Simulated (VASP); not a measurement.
# SrTl (Pm-3m) in VASP: a series of runs

SrTl is run at these levels: r2SCAN; tasks: single point, relaxation of cell and atoms.

Program: VASP 6.6.1. These are calculated values, not measurements. Logs are shortened: lines on timing, memory, paths and dates and some standing lists are left out, and cuts for length are marked.

## Step 1: The cell of the first run

It takes space group Pm-3m (No. 221, cubic). The conventional cell has a = 4.093 Å, b = 4.093 Å, c = 4.093 Å, α = 90.00°, β = 90.00°, γ = 90.00°. Sr (site symmetry m-3m) has 8 Tl at 3.54 Å and 6 Sr at 4.09 Å within 4.7 Å. Within 4.7 Å of Tl (site symmetry m-3m) lie 8 Sr at 3.54 Å and 6 Tl at 4.09 Å.

## Step 2: Single point, r2SCAN

POSCAR

```
SrTl
1.0
    4.0928573600      0.0000000000      0.0000000000
    0.0000000000      4.0928573600      0.0000000000
    0.0000000000      0.0000000000      4.0928573600
Sr Tl
1 1
Direct
    0.0000000000      0.0000000000      0.0000000000
    0.5000000000      0.5000000000      0.5000000000
```

INCAR.step1

```
SYSTEM = SrTl
PREC = Accurate ; ENCUT = 520
ISMEAR = -1 ; SIGMA = 0.1
LREAL = .FALSE. ; LASPH = .TRUE.
NELM = 80 ; NBANDS = 18
GGA = PE ; ALGO = Normal
EDIFF = 1E-4 ; LWAVE = .TRUE.
LCHARG = .FALSE.
```

INCAR.step2

```
SYSTEM = SrTl
PREC = Accurate ; ENCUT = 520
EDIFF = 1E-7 ; ISMEAR = -1
SIGMA = 0.1 ; LREAL = .FALSE.
LASPH = .TRUE. ; NELM = 80
ALGO = Normal ; ISIF = 2
LWAVE = .FALSE. ; LCHARG = .FALSE.
METAGGA = R2SCAN ; LMIXTAU = .TRUE.
NBANDS = 18 ; ISTART = 1
```

KPOINTS

```
Automatic mesh
0
G
  8 8 8
  0 0 0
```

Potentials or basis: VASP PAW PBE potentials, release 64 (Sr_sv, Tl_d).

Started as:

```console
> cat potpaw_PBE.64/Sr_sv/POTCAR potpaw_PBE.64/Tl_d/POTCAR > POTCAR
> cp INCAR.step1 INCAR
> mpirun -np 1 vasp_std > vasp.out
> cp INCAR.step2 INCAR
> mpirun -np 1 vasp_std > vasp.out
```

OUTCAR:

```text
SYSTEM = SrTl
   PREC = Accurate
   ENCUT = 520
   EDIFF = 1E-7
   ISMEAR = -1
   LREAL = .FALSE.
   LASPH = .TRUE.
   NELM = 80
   ISIF = 2
   METAGGA = R2SCAN
   ISTART = 1

 ion  position               nearest neighbor table
   1  0.000  0.000  0.000-   2 3.54   2 3.54   2 3.54   2 3.54   2 3.54   2 3.54   2 3.54   2 3.54

   2  0.500  0.500  0.500-   1 3.54   1 3.54   1 3.54   1 3.54   1 3.54   1 3.54   1 3.54   1 3.54

  LATTYP: Found a simple cubic cell.
 ALAT       =     4.0928573600

  Lattice vectors:

 A1 = (   4.0928573600,   0.0000000000,   0.0000000000)
 A2 = (   0.0000000000,   4.0928573600,   0.0000000000)
 A3 = (   0.0000000000,   0.0000000000,   4.0928573600)

Analysis of symmetry for initial positions (statically):
=====================================================================
 Subroutine PRICEL returns:
 Original cell was already a primitive cell.

 Routine SETGRP: Setting up the symmetry group for a
 simple cubic supercell.

 Subroutine GETGRP returns: Found 48 space group operations
 (whereof 48 operations were pure point group operations)
 out of a pool of 48 trial point group operations.

The static configuration has the point symmetry O_h .

Analysis of symmetry for dynamics (positions and initial velocities):
=====================================================================
 Subroutine PRICEL returns:
 Original cell was already a primitive cell.

 Routine SETGRP: Setting up the symmetry group for a
 simple cubic supercell.

 Subroutine GETGRP returns: Found 48 space group operations
 (whereof 48 operations were pure point group operations)
 out of a pool of 48 trial point group operations.

The dynamic configuration has the point symmetry O_h .

 Subroutine INISYM returns: Found 48 space group operations
 (whereof 48 operations are pure point group operations),
 and found     1 'primitive' translations

----------------------------------------------------------------------------------------

                                     Primitive cell

  volume of cell :      68.5614

  direct lattice vectors                    reciprocal lattice vectors
     4.092857360  0.000000000  0.000000000     0.244328085  0.000000000  0.000000000
     0.000000000  4.092857360  0.000000000     0.000000000  0.244328085  0.000000000
     0.000000000  0.000000000  4.092857360     0.000000000  0.000000000  0.244328085

  length of vectors
[... 74 lines left out ...]
   ISTART =      1    job   : 0-new  1-cont  2-samecut
   ICHARG =      0    charge: 1-file 2-atom 10-const
   ISPIN  =      1    spin polarized calculation?
   LNONCOLLINEAR =      F non collinear calculations
   LSORBIT =      F    spin-orbit coupling
   LASPH  =      T    aspherical Exc in radial PAW
   ENCUT  =  520.0 eV  38.22 Ry    6.18 a.u.   7.61  7.61  7.61*2*pi/ulx,y,z
   NELM   =     80;   NELMIN=  2; NELMDL=  0     # of ELM steps
   EDIFF  = 0.1E-06   stopping-criterion for ELM
   LREAL  =      F    real-space projection
   EDIFFG = 0.1E-05   stopping-criterion for IOM
   NSW    =      0    number of steps for IOM
   IBRION =     -1    ionic relax: 0-MD 1-quasi-New 2-CG
   NFREE  =      0    steps in history (QN), initial steepest desc. (CG)
   ISIF   =      2    stress and relaxation
   ISYM   =      2    0-nonsym 1-usesym 2-fastsym
   POTIM  = 0.5000    time-step for ionic-motion
   TEBEG  =    0.0;   TEEND  =   0.0 temperature during run
   PSTRESS=    0.0 pullay stress
   NELECT =      23.0000    total number of electrons
   NUPDOWN=      -1.0000    fix difference up-down
   EMIN   =  10.00;   EMAX   =-10.00  energy-range for DOS
   EFERMI =   0.00;   METHOD = LEGACY
   ISMEAR =    -1;   SIGMA  =   0.10  broadening in eV -4-tet -1-fermi 0-gaus
   EFERMI_NEDOS =   21; number of points for ismear=-14 and -15
   IALGO  =     38    algorithm
   IMIX   =      4    mixing-type and parameters
     AMIX     =   0.40;   BMIX     =  1.00
     AMIX_MAG =   1.60;   BMIX_MAG =  1.00
  volume/ion in A,a.u.               =      34.28       231.34
  Fermi-wavevector in a.u.,A,eV,Ry     =   1.137516  2.149593 17.605157  1.293943
  Thomas-Fermi vector in A             =   2.274221
   LORBIT       =      0    0 simple, 1 ext, 2 COOP (PROOUT), +10 PAW based schemes
   METAGGA = R2SCAN    functional components
   LHFCALC =     F    Hartree Fock is set to
   AEXX    =    0.0000 exact exchange contribution
   IVDW    =     0    specifies the selected vdW correction
   LEPSILON=     F    determine dielectric tensor
   LRPA    =     F    only Hartree local field effects (RPA)
 non-spin polarized calculation
  energy-cutoff  :      520.00
  volume of cell :       68.56
 maximum number of plane-waves:      1861
   NGX = 15   NGY = 15   NGZ = 15

 number of electron      22.9999990 magnetization

 Free energy of the ion-electron system (eV)
  ---------------------------------------------------
  ext. energy  EPLUGINS =         0.00000000
  ---------------------------------------------------
  free energy    TOTEN  =       -69.33517675 eV

  energy without entropy =      -69.29125409  energy(sigma->0) =      -69.31321542

 E-fermi :   4.1381     XC(G=0):  -9.7073

 val. band max:        4.0334105324   @ k =   0.2500   0.2500   0.0000
 cond. band min:       4.1919932365   @ k =   0.3750   0.2500   0.1250
 fundamental gap:      0.1585827040
 Fermi energy:         4.1381109331

 k-point     1 :       0.0000    0.0000    0.0000
  band No.  band energies     occupation
      1     -33.2404      2.00000
      2     -14.5713      2.00000
      3     -14.5713      2.00000
      4     -14.5713      2.00000
      5      -7.7469      2.00000
      6      -7.7469      2.00000
[... 481 lines left out ...]
      5      -7.7315      2.00000
      6      -7.6822      2.00000
[... 10 lines left out ...]
     17      10.3879      0.00000
     18      10.9757      0.00000

 [... further k-points ...]
[... 5 lines left out ...]
  --------------------------------------------------------------------------------------
  -------------------------------------------------------------------------------------
  Total       -0.2373050     -0.2373050     -0.2373050      0.0000000      0.0000000      0.0000000
  in kB       -5.5454619     -5.5454619     -5.5454619      0.0000000      0.0000000      0.0000000
  external PRESSURE =      -5.5454619 kB  Pullay stress =       0.0000000 kB

 VOLUME and BASIS-vectors are now :
 -----------------------------------------------------------------------------
  energy-cutoff  :      520.00
  volume of cell :       68.56
      direct lattice vectors                 reciprocal lattice vectors
     4.092857360  0.000000000  0.000000000     0.244328085  0.000000000  0.000000000
     0.000000000  4.092857360  0.000000000     0.000000000  0.244328085  0.000000000
     0.000000000  0.000000000  4.092857360     0.000000000  0.000000000  0.244328085

 POSITION                                       TOTAL-FORCE (eV/Angst)
 -----------------------------------------------------------------------------------
      0.00000      0.00000      0.00000         0.000000      0.000000      0.000000
      2.04643      2.04643      2.04643         0.000000      0.000000      0.000000
 -----------------------------------------------------------------------------------
    total drift:                                0.000000      0.000000      0.000000

  FREE ENERGIE OF THE ION-ELECTRON SYSTEM (eV)
  ---------------------------------------------------
  free  energy   TOTEN  =       -69.3351767525 eV

  energy  without entropy=      -69.2912540931  energy(sigma->0) =      -69.31321542
```

OSZICAR.step1:

```text
N       E                     dE             d eps       ncg     rms          rms(c)
DAV:   1     0.105692461996E+03    0.10569E+03   -0.11571E+04  1268   0.115E+03
DAV:   2    -0.133244648476E+01   -0.10702E+03   -0.10538E+03  1430   0.249E+02
DAV:   3    -0.476060916366E+01   -0.34282E+01   -0.33888E+01  2094   0.337E+01
DAV:   4    -0.480289241757E+01   -0.42283E-01   -0.42219E-01  1548   0.328E+00
DAV:   5    -0.480371559751E+01   -0.82318E-03   -0.82268E-03  1736   0.389E-01    0.155E+01
DAV:   6    -0.475176706233E+01    0.51949E-01   -0.13199E-01  1374   0.260E+00    0.864E+00
DAV:   7    -0.474562468794E+01    0.61424E-02   -0.65873E-02  1416   0.216E+00    0.756E-01
DAV:   8    -0.474462396542E+01    0.10007E-02   -0.12055E-02  1874   0.642E-01    0.110E-01
DAV:   9    -0.474473945198E+01   -0.11549E-03   -0.32487E-04  1164   0.101E-01    0.621E-02
DAV:  10    -0.474479385464E+01   -0.54403E-04   -0.37684E-05   868   0.435E-02
   1 F= -.47447939E+01 E0= -.47219796E+01  d E =-.456285E-01
```

It took 65 s on 1 thread of Intel Xeon 6975P-C (Granite Rapids), shared host; peak memory 0.19 GiB.

What came out:

```
Free energy            : -69.3352 eV
Pressure               : -0.6 GPa
Band gap on the k mesh : zero (an odd number of electrons rules out a gap without spin polarisation)
```

Levels at points of the mesh, in eV from the Fermi level:
```tsv
k point	band 10	band 11	band 12	band 13	band 14	band 15
(0.00, 0.00, 0.00)	-8.15	1.53	1.53	2.89	2.89	2.89
(0.50, 0.00, 0.00)	-6.70	-2.94	1.77	1.77	1.99	5.34
(0.50, 0.50, 0.00)	-6.20	-0.95	-0.95	1.31	3.98	3.98
(0.50, 0.50, 0.50)	-4.93	-1.45	-1.45	-1.45	4.60	4.60
```

Caveat: the PAW data sets were made with another functional, which shifts forces and pressure a little; spin-orbit coupling is left out, which moves the levels of the heavy elements.

## Step 3: Single point, r2SCAN

This run uses another cell than the first one, of 34.95 Å³/atom.

POSCAR

```
SrTl
1.0
    4.1194351000      0.0000000000      0.0000000000
    0.0000000000      4.1194351000      0.0000000000
    0.0000000000      0.0000000000      4.1194351000
Sr Tl
1 1
Direct
    0.0000000000      0.0000000000      0.0000000000
    0.5000000000      0.5000000000      0.5000000000
```

INCAR.step1

```
  PREC = Accurate
  ENCUT = 520
  ISMEAR = -1
  SIGMA = 0.1
  LREAL = False
  LASPH = True
  NELM = 60
  NBANDS = 18
  GGA = PE
  ALGO = Normal
  EDIFF = 1E-4
  LWAVE = True
  LCHARG = False
```

INCAR.step2

```
  PREC = Accurate
  ENCUT = 520
  EDIFF = 1E-7
  ISMEAR = -1
  SIGMA = 0.1
  LREAL = False
  LASPH = True
  NELM = 60
  ALGO = Normal
  ISIF = 2
  LWAVE = False
  LCHARG = False
  METAGGA = R2SCAN
  LMIXTAU = True
  NBANDS = 18
  ISTART = 1
```

KPOINTS

```
regular mesh
0
Gamma
  8 8 8
```

Potentials or basis: VASP PAW PBE potentials, release 64 (Sr_sv, Tl_d).

Started as:

```console
> cat potpaw_PBE.64/Sr_sv/POTCAR potpaw_PBE.64/Tl_d/POTCAR > POTCAR
> cp INCAR.step1 INCAR
> mpirun -np 1 vasp_std > vasp.out
> cp INCAR.step2 INCAR
> mpirun -np 1 vasp_std > vasp.out
```

OUTCAR:

```text
PREC = Accurate
   ENCUT = 520
   EDIFF = 1E-7
   ISMEAR = -1
   LREAL = False
   LASPH = True
   NELM = 60
   ISIF = 2
   METAGGA = R2SCAN
   ISTART = 1

 ion  position               nearest neighbor table
   1  0.000  0.000  0.000-   2 3.57   2 3.57   2 3.57   2 3.57   2 3.57   2 3.57   2 3.57   2 3.57

   2  0.500  0.500  0.500-   1 3.57   1 3.57   1 3.57   1 3.57   1 3.57   1 3.57   1 3.57   1 3.57

  LATTYP: Found a simple cubic cell.
 ALAT       =     4.1194351000

  Lattice vectors:

 A1 = (   4.1194351000,   0.0000000000,   0.0000000000)
 A2 = (   0.0000000000,   4.1194351000,   0.0000000000)
 A3 = (   0.0000000000,   0.0000000000,   4.1194351000)

Analysis of symmetry for initial positions (statically):
=====================================================================
 Subroutine PRICEL returns:
 Original cell was already a primitive cell.

 Routine SETGRP: Setting up the symmetry group for a
 simple cubic supercell.

 Subroutine GETGRP returns: Found 48 space group operations
 (whereof 48 operations were pure point group operations)
 out of a pool of 48 trial point group operations.

The static configuration has the point symmetry O_h .

Analysis of symmetry for dynamics (positions and initial velocities):
=====================================================================
 Subroutine PRICEL returns:
 Original cell was already a primitive cell.

 Routine SETGRP: Setting up the symmetry group for a
 simple cubic supercell.

 Subroutine GETGRP returns: Found 48 space group operations
 (whereof 48 operations were pure point group operations)
 out of a pool of 48 trial point group operations.

The dynamic configuration has the point symmetry O_h .

 Subroutine INISYM returns: Found 48 space group operations
 (whereof 48 operations are pure point group operations),
 and found     1 'primitive' translations
[... 103 lines left out ...]
   POTIM  = 0.5000    time-step for ionic-motion
   TEBEG  =    0.0;   TEEND  =   0.0 temperature during run
   PSTRESS=    0.0 pullay stress
   NELECT =      23.0000    total number of electrons
   NUPDOWN=      -1.0000    fix difference up-down
   EMIN   =  10.00;   EMAX   =-10.00  energy-range for DOS
   EFERMI =   0.00;   METHOD = LEGACY
   ISMEAR =    -1;   SIGMA  =   0.10  broadening in eV -4-tet -1-fermi 0-gaus
   EFERMI_NEDOS =   21; number of points for ismear=-14 and -15
   IALGO  =     38    algorithm
   IMIX   =      4    mixing-type and parameters
     AMIX     =   0.40;   BMIX     =  1.00
     AMIX_MAG =   1.60;   BMIX_MAG =  1.00
  volume/ion in A,a.u.               =      34.95       235.87
  Fermi-wavevector in a.u.,A,eV,Ry     =   1.130177  2.135725 17.378721  1.277300
  Thomas-Fermi vector in A             =   2.266873
   LORBIT       =      0    0 simple, 1 ext, 2 COOP (PROOUT), +10 PAW based schemes
   METAGGA = R2SCAN    functional components
   LHFCALC =     F    Hartree Fock is set to
   AEXX    =    0.0000 exact exchange contribution
   IVDW    =     0    specifies the selected vdW correction
   LEPSILON=     F    determine dielectric tensor
   LRPA    =     F    only Hartree local field effects (RPA)
 non-spin polarized calculation
  energy-cutoff  :      520.00
  volume of cell :       69.91
 maximum number of plane-waves:      1924
 NGX is ok and might be reduce to    32
   NGX = 15   NGY = 15   NGZ = 15

 number of electron      22.9999996 magnetization

 Free energy of the ion-electron system (eV)
  ---------------------------------------------------
  ext. energy  EPLUGINS =         0.00000000
  ---------------------------------------------------
  free energy    TOTEN  =       -69.32870601 eV

  energy without entropy =      -69.28402959  energy(sigma->0) =      -69.30636780

 E-fermi :   4.0134     XC(G=0):  -9.6209

 val. band max:        3.9042016339   @ k =   0.2500   0.2500   0.0000
 cond. band min:       4.0357837273   @ k =   0.2500   0.2500   0.2500
 fundamental gap:      0.1315820933
 Fermi energy:         4.0134499966

 k-point     1 :       0.0000    0.0000    0.0000
  band No.  band energies     occupation
      1     -33.4129      2.00000
      2     -14.7424      2.00000
      3     -14.7424      2.00000
      4     -14.7424      2.00000
      5      -7.8526      2.00000
      6      -7.8526      2.00000
[... 481 lines left out ...]
      5      -7.8400      2.00000
      6      -7.7934      2.00000
[... 10 lines left out ...]
     17      10.1759      0.00000
     18      10.7279      0.00000

 [... further k-points ...]
[... 5 lines left out ...]
  --------------------------------------------------------------------------------------
  -------------------------------------------------------------------------------------
  Total       -0.4621400     -0.4621400     -0.4621400     -0.0000000     -0.0000000      0.0000000
  in kB      -10.5918344    -10.5918344    -10.5918344     -0.0000000     -0.0000000      0.0000000
  external PRESSURE =     -10.5918344 kB  Pullay stress =       0.0000000 kB

 VOLUME and BASIS-vectors are now :
 -----------------------------------------------------------------------------
  energy-cutoff  :      520.00
  volume of cell :       69.91
      direct lattice vectors                 reciprocal lattice vectors
     4.119435100  0.000000000  0.000000000     0.242751731  0.000000000  0.000000000
     0.000000000  4.119435100  0.000000000     0.000000000  0.242751731  0.000000000
     0.000000000  0.000000000  4.119435100     0.000000000  0.000000000  0.242751731

 POSITION                                       TOTAL-FORCE (eV/Angst)
 -----------------------------------------------------------------------------------
      0.00000      0.00000      0.00000         0.000000      0.000000      0.000000
      2.05972      2.05972      2.05972         0.000000      0.000000      0.000000
 -----------------------------------------------------------------------------------
    total drift:                                0.000000      0.000000     -0.000000

  FREE ENERGIE OF THE ION-ELECTRON SYSTEM (eV)
  ---------------------------------------------------
  free  energy   TOTEN  =       -69.3287060064 eV

  energy  without entropy=      -69.2840295925  energy(sigma->0) =      -69.30636780
```

OUTCAR.step1:

```text
PREC = Accurate
   ENCUT = 520
   ISMEAR = -1
   LREAL = False
   LASPH = True
[... 726 lines left out ...]
      0.00000      0.00000      0.00000         0.000000      0.000000      0.000000
      2.05972      2.05972      2.05972         0.000000      0.000000      0.000000
 -----------------------------------------------------------------------------------
    total drift:                                0.000000      0.000000     -0.000000

  FREE ENERGIE OF THE ION-ELECTRON SYSTEM (eV)
  ---------------------------------------------------
  free  energy   TOTEN  =        -4.7462442112 eV

  energy  without entropy=       -4.7001143014  energy(sigma->0) =       -4.72317926
```

OSZICAR.step1:

```text
N       E                     dE             d eps       ncg     rms          rms(c)
DAV:   1     0.110773543281E+03    0.11077E+03   -0.11792E+04  1260   0.116E+03
DAV:   2    -0.115297874906E+01   -0.11193E+03   -0.11010E+03  1460   0.251E+02
DAV:   3    -0.475875325482E+01   -0.36058E+01   -0.35832E+01  2122   0.351E+01
DAV:   4    -0.479929924487E+01   -0.40546E-01   -0.40516E-01  1544   0.310E+00
DAV:   5    -0.480014526280E+01   -0.84602E-03   -0.84578E-03  1774   0.371E-01    0.151E+01
DAV:   6    -0.475252531329E+01    0.47620E-01   -0.12292E-01  1390   0.253E+00    0.840E+00
DAV:   7    -0.474697802588E+01    0.55473E-02   -0.63399E-02  1418   0.213E+00    0.734E-01
DAV:   8    -0.474607607562E+01    0.90195E-03   -0.11677E-02  1896   0.627E-01    0.110E-01
DAV:   9    -0.474618886132E+01   -0.11279E-03   -0.30797E-04  1152   0.100E-01    0.626E-02
DAV:  10    -0.474624421116E+01   -0.55350E-04   -0.37202E-05   842   0.438E-02
   1 F= -.47462442E+01 E0= -.47231793E+01  d E =-.461299E-01
```

It took 53 s on 1 thread of Intel Xeon 6975P-C (Granite Rapids), shared host; peak memory 0.21 GiB.

What came out:

```
Free energy            : -69.3287 eV
Pressure               : -1.1 GPa
Band gap on the k mesh : zero (an odd number of electrons rules out a gap without spin polarisation)
```

Levels at points of the mesh, in eV from the Fermi level:
| k point | band 9 | band 10 | band 11 | band 12 | band 13 | band 14 | band 15 | band 16 |
| --- | --- | --- | --- | --- | --- | --- | --- | --- |
| (0.00, 0.00, 0.00) | -11.76 | -8.08 | 1.53 | 1.53 | 2.83 | 2.83 | 2.83 | 4.57 |
| (0.50, 0.00, 0.00) | -11.72 | -6.68 | -2.90 | 1.76 | 1.76 | 1.99 | 5.28 | 6.03 |
| (0.50, 0.50, 0.00) | -11.64 | -6.18 | -0.95 | -0.95 | 1.28 | 3.94 | 3.94 | 4.67 |
| (0.50, 0.50, 0.50) | -11.63 | -4.95 | -1.41 | -1.41 | -1.41 | 4.50 | 4.50 | 4.50 |

Caveat: the PAW data sets were made with another functional, which shifts forces and pressure a little; spin-orbit coupling is left out, which moves the levels of the heavy elements.

(Part 1 of 2 ends here.)
